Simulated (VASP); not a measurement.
# HfO₂: extra electron on Hf

HfO₂, P4_2/mnm (no. 136), 72 atoms in the cell. PBE, DFT+U, excess carrier in a supercell; PAW potentials Hf_pv, O (PBE set).

Supercell matrix on the primitive cell: 2 × 0 × 0, 0 × 2 × 0, 0 × 0 × 3; Charge (e): -1; Cation: Hf.

## Input

INCAR.step1:
```
  PREC = Accurate
  ENCUT = 600
  EDIFF = 1E-7
  ISMEAR = 0
  SIGMA = 0.05
  ALGO = Normal
  LREAL = False
  LASPH = True
  NELM = 100
  LWAVE = False
  LCHARG = False
  IBRION = 2
  NSW = 30
  ISIF = 3
  EDIFFG = -0.005
  LDAU = True
  LDAUTYPE = 2
  LDAUL = 2 -1
  LDAUU = 5 0
  LDAUJ = 0 0
  LMAXMIX = 4
  KPAR = 4
```

INCAR.step2:
```
  PREC = Accurate
  ENCUT = 460
  EDIFF = 1E-6
  ISMEAR = 0
  SIGMA = 0.05
  ALGO = Normal
  LREAL = Auto
  LASPH = True
  NELM = 100
  LWAVE = False
  LCHARG = False
  LORBIT = 11
  LDAU = True
  LDAUTYPE = 2
  LDAUL = 2 -1
  LDAUU = 5 0
  LDAUJ = 0 0
  LMAXMIX = 4
  NCORE = 4
```

INCAR.step3, as INCAR.step2 but for:
```
+ ISPIN = 2
+ MAGMOM = 0.042 0.042 0.042 0.042 0.042 0.042 0.042 0.042 0.042 0.042 0.042 0.042 0.042 0.042 0.042 0.042 0.042 0.042 0.042 0.042 0.042 0.042 0.042 0.042 0.0 0.0 0.0 0.0 0.0 0.0 0.0 0.0 0.0 0.0 0.0 0.0 0.0 0.0 0.0 0.0 0.0 0.0 0.0 0.0 0.0 0.0 0.0 0.0 0.0 0.0 0.0 0.0 0.0 0.0 0.0 0.0 0.0 0.0 0.0 0.0 0.0 0.0 0.0 0.0 0.0 0.0 0.0 0.0 0.0 0.0 0.0 0.0
+ NUPDOWN = 1
+ NELECT = 529.0
```

INCAR.step4:
```
  PREC = Accurate
  ENCUT = 460
  EDIFF = 1E-5
  ISMEAR = 0
  SIGMA = 0.05
  ALGO = Normal
  LREAL = Auto
  LASPH = True
  NELM = 100
  LWAVE = False
  LCHARG = False
  ISPIN = 2
  LORBIT = 11
  LDAU = True
  LDAUTYPE = 2
  LDAUL = 2 -1
  LDAUU = 5 0
  LDAUJ = 0 0
  LMAXMIX = 4
  NCORE = 4
  MAGMOM = 1.0 0.0 0.0 0.0 0.0 0.0 0.0 0.0 0.0 0.0 0.0 0.0 0.0 0.0 0.0 0.0 0.0 0.0 0.0 0.0 0.0 0.0 0.0 0.0 0.0 0.0 0.0 0.0 0.0 0.0 0.0 0.0 0.0 0.0 0.0 0.0 0.0 0.0 0.0 0.0 0.0 0.0 0.0 0.0 0.0 0.0 0.0 0.0 0.0 0.0 0.0 0.0 0.0 0.0 0.0 0.0 0.0 0.0 0.0 0.0 0.0 0.0 0.0 0.0 0.0 0.0 0.0 0.0 0.0 0.0 0.0 0.0
  NUPDOWN = 1
  ISYM = 0
  IBRION = 2
  NSW = 40
  EDIFFG = -0.03
  NELECT = 529.0
```

KPOINTS.step1:
```
k-points
0
Gamma
  5 5 7
```

KPOINTS.step2:
```
k-points
0
Gamma
  1 1 1
```

POSCAR.step1:
```
HfO2
1.0
    4.8135329900      0.0000000000      0.0000000000
    0.0000000000      4.8135329900      0.0000000000
    0.0000000000      0.0000000000      3.2054154100
Hf O
2 4
Direct
    0.5000000000      0.5000000000      0.5000000000
    0.0000000000      0.0000000000      0.0000000000
    0.8050448800      0.1949551200      0.5000000000
    0.6949551200      0.6949551200      0.0000000000
    0.3050448800      0.3050448800      0.0000000000
    0.1949551200      0.8050448800      0.5000000000
```

POSCAR.step2:
```
HfO2
1.0
    9.8549044964      0.0000000000      0.0000000000
    0.0000000000      9.8549044964      0.0000000000
    0.0000000000      0.0000000000      9.9035840595
Hf O
24 48
Direct
    0.2500000000      0.2500000000      0.1666666670
    0.2500000000      0.2500000000      0.5000000000
    0.2500000000      0.2500000000      0.8333333330
    0.2500000000      0.7500000000      0.1666666670
    0.2500000000      0.7500000000      0.5000000000
    0.2500000000      0.7500000000      0.8333333330
    0.7500000000      0.2500000000      0.1666666670
    0.7500000000      0.2500000000      0.5000000000
    0.7500000000      0.2500000000      0.8333333330
    0.7500000000      0.7500000000      0.1666666670
    0.7500000000      0.7500000000      0.5000000000
    0.7500000000      0.7500000000      0.8333333330
    0.0000000000      0.0000000000      0.0000000000
    0.0000000000      0.0000000000      0.3333333330
    0.0000000000      0.0000000000      0.6666666670
    0.0000000000      0.5000000000      0.0000000000
    0.0000000000      0.5000000000      0.3333333330
    0.0000000000      0.5000000000      0.6666666670
    0.5000000000      0.0000000000      0.0000000000
    0.5000000000      0.0000000000      0.3333333330
    0.5000000000      0.0000000000      0.6666666670
    0.5000000000      0.5000000000      0.0000000000
    0.5000000000      0.5000000000      0.3333333330
    0.5000000000      0.5000000000      0.6666666670
    0.4028802340      0.0971197660      0.1666666670
    0.4028802340      0.0971197660      0.5000000000
    0.4028802340      0.0971197660      0.8333333330
    0.4028802340      0.5971197660      0.1666666670
    0.4028802340      0.5971197660      0.5000000000
    0.4028802340      0.5971197660      0.8333333330
    0.9028802340      0.0971197660      0.1666666670
    0.9028802340      0.0971197660      0.5000000000
    0.9028802340      0.0971197660      0.8333333330
    0.9028802340      0.5971197660      0.1666666670
    0.9028802340      0.5971197660      0.5000000000
    0.9028802340      0.5971197660      0.8333333330
    0.3471197660      0.3471197660      0.0000000000
    0.3471197660      0.3471197660      0.3333333330
    0.3471197660      0.3471197660      0.6666666670
    0.3471197660      0.8471197660      0.0000000000
    0.3471197660      0.8471197660      0.3333333330
    0.3471197660      0.8471197660      0.6666666670
    0.8471197660      0.3471197660      0.0000000000
    0.8471197660      0.3471197660      0.3333333330
    0.8471197660      0.3471197660      0.6666666670
    0.8471197660      0.8471197660      0.0000000000
    0.8471197660      0.8471197660      0.3333333330
    0.8471197660      0.8471197660      0.6666666670
    0.1528802340      0.1528802340      0.0000000000
    0.1528802340      0.1528802340      0.3333333330
    0.1528802340      0.1528802340      0.6666666670
    0.1528802340      0.6528802340      0.0000000000
    0.1528802340      0.6528802340      0.3333333330
    0.1528802340      0.6528802340      0.6666666670
    0.6528802340      0.1528802340      0.0000000000
    0.6528802340      0.1528802340      0.3333333330
    0.6528802340      0.1528802340      0.6666666670
    0.6528802340      0.6528802340      0.0000000000
    0.6528802340      0.6528802340      0.3333333330
    0.6528802340      0.6528802340      0.6666666670
    0.0971197660      0.4028802340      0.1666666670
    0.0971197660      0.4028802340      0.5000000000
    0.0971197660      0.4028802340      0.8333333330
    0.0971197660      0.9028802340      0.1666666670
    0.0971197660      0.9028802340      0.5000000000
    0.0971197660      0.9028802340      0.8333333330
    0.5971197660      0.4028802340      0.1666666670
    0.5971197660      0.4028802340      0.5000000000
    0.5971197660      0.4028802340      0.8333333330
    0.5971197660      0.9028802340      0.1666666670
    0.5971197660      0.9028802340      0.5000000000
    0.5971197660      0.9028802340      0.8333333330
```

POSCAR.step4:
```
HfO2
1.0
    9.8549044964      0.0000000000      0.0000000000
    0.0000000000      9.8549044964      0.0000000000
    0.0000000000      0.0000000000      9.9035840595
Hf O
24 48
Direct
    0.2500000000      0.2500000000      0.1666666670
    0.2500000000      0.2500000000      0.5000000000
    0.2500000000      0.2500000000      0.8333333330
    0.2500000000      0.7500000000      0.1666666670
    0.2500000000      0.7500000000      0.5000000000
    0.2500000000      0.7500000000      0.8333333330
    0.7500000000      0.2500000000      0.1666666670
    0.7500000000      0.2500000000      0.5000000000
    0.7500000000      0.2500000000      0.8333333330
    0.7500000000      0.7500000000      0.1666666670
    0.7500000000      0.7500000000      0.5000000000
    0.7500000000      0.7500000000      0.8333333330
    0.0000000000      0.0000000000      0.0000000000
    0.0000000000      0.0000000000      0.3333333330
    0.0000000000      0.0000000000      0.6666666670
    0.0000000000      0.5000000000      0.0000000000
    0.0000000000      0.5000000000      0.3333333330
    0.0000000000      0.5000000000      0.6666666670
    0.5000000000      0.0000000000      0.0000000000
    0.5000000000      0.0000000000      0.3333333330
    0.5000000000      0.0000000000      0.6666666670
    0.5000000000      0.5000000000      0.0000000000
    0.5000000000      0.5000000000      0.3333333330
    0.5000000000      0.5000000000      0.6666666670
    0.4091004870      0.0908995130      0.1666666670
    0.4028802340      0.0971197660      0.5000000000
    0.4028802340      0.0971197660      0.8333333330
    0.4028802340      0.5971197660      0.1666666670
    0.4028802340      0.5971197660      0.5000000000
    0.4028802340      0.5971197660      0.8333333330
    0.9028802340      0.0971197660      0.1666666670
    0.9028802340      0.0971197660      0.5000000000
    0.9028802340      0.0971197660      0.8333333330
    0.9028802340      0.5971197660      0.1666666670
    0.9028802340      0.5971197660      0.5000000000
    0.9028802340      0.5971197660      0.8333333330
    0.3510771870      0.3510771870      0.9932751620
    0.3510771870      0.3510771870      0.3400581710
    0.3471197660      0.3471197660      0.6666666670
    0.3471197660      0.8471197660      0.0000000000
    0.3471197660      0.8471197660      0.3333333330
    0.3471197660      0.8471197660      0.6666666670
    0.8471197660      0.3471197660      0.0000000000
    0.8471197660      0.3471197660      0.3333333330
    0.8471197660      0.3471197660      0.6666666670
    0.8471197660      0.8471197660      0.0000000000
    0.8471197660      0.8471197660      0.3333333330
    0.8471197660      0.8471197660      0.6666666670
    0.1489228130      0.1489228130      0.9932751620
    0.1489228130      0.1489228130      0.3400581710
    0.1528802340      0.1528802340      0.6666666670
    0.1528802340      0.6528802340      0.0000000000
    0.1528802340      0.6528802340      0.3333333330
    0.1528802340      0.6528802340      0.6666666670
    0.6528802340      0.1528802340      0.0000000000
    0.6528802340      0.1528802340      0.3333333330
    0.6528802340      0.1528802340      0.6666666670
    0.6528802340      0.6528802340      0.0000000000
    0.6528802340      0.6528802340      0.3333333330
    0.6528802340      0.6528802340      0.6666666670
    0.0908995130      0.4091004870      0.1666666670
    0.0971197660      0.4028802340      0.5000000000
    0.0971197660      0.4028802340      0.8333333330
    0.0971197660      0.9028802340      0.1666666670
    0.0971197660      0.9028802340      0.5000000000
    0.0971197660      0.9028802340      0.8333333330
    0.5971197660      0.4028802340      0.1666666670
    0.5971197660      0.4028802340      0.5000000000
    0.5971197660      0.4028802340      0.8333333330
    0.5971197660      0.9028802340      0.1666666670
    0.5971197660      0.9028802340      0.5000000000
    0.5971197660      0.9028802340      0.8333333330
```

Commands (each step's output is kept before the next begins):
```
cat potpaw_PBE.64/Hf_pv/POTCAR potpaw_PBE.64/O/POTCAR > POTCAR
cp INCAR.step1 INCAR
cp KPOINTS.step1 KPOINTS
cp POSCAR.step1 POSCAR
mpirun -np 4 vasp_std > vasp.out
rm WAVECAR CHG
cp INCAR.step2 INCAR
cp KPOINTS.step2 KPOINTS
cp POSCAR.step2 POSCAR
mpirun -np 4 vasp_gam > vasp.out
rm WAVECAR CHG
cp INCAR.step3 INCAR
mpirun -np 4 vasp_gam > vasp.out
rm WAVECAR CHG
cp INCAR.step4 INCAR
cp POSCAR.step4 POSCAR
mpirun -np 4 vasp_gam > vasp.out
```

## Result

- Trapped less spread-out state (eV): 0.001
- Largest moment of a site (μB): 0.02
- The same in the spread-out state (μB): 0.02
- Change of that cation's bonds (Å): 0.001
- Electron's level over the valence top (eV): 4.28
- Host's gap (eV): 4.36
- Trapped: no

Limits: whether the electron traps hangs on U and on the cell's size; the cell is charged against a uniform background and no finite-size correction is added.

VASP 6.6.1 took 4340 s on 4 cores (AMD EPYC 7R43 (Zen 3)), a shared host.
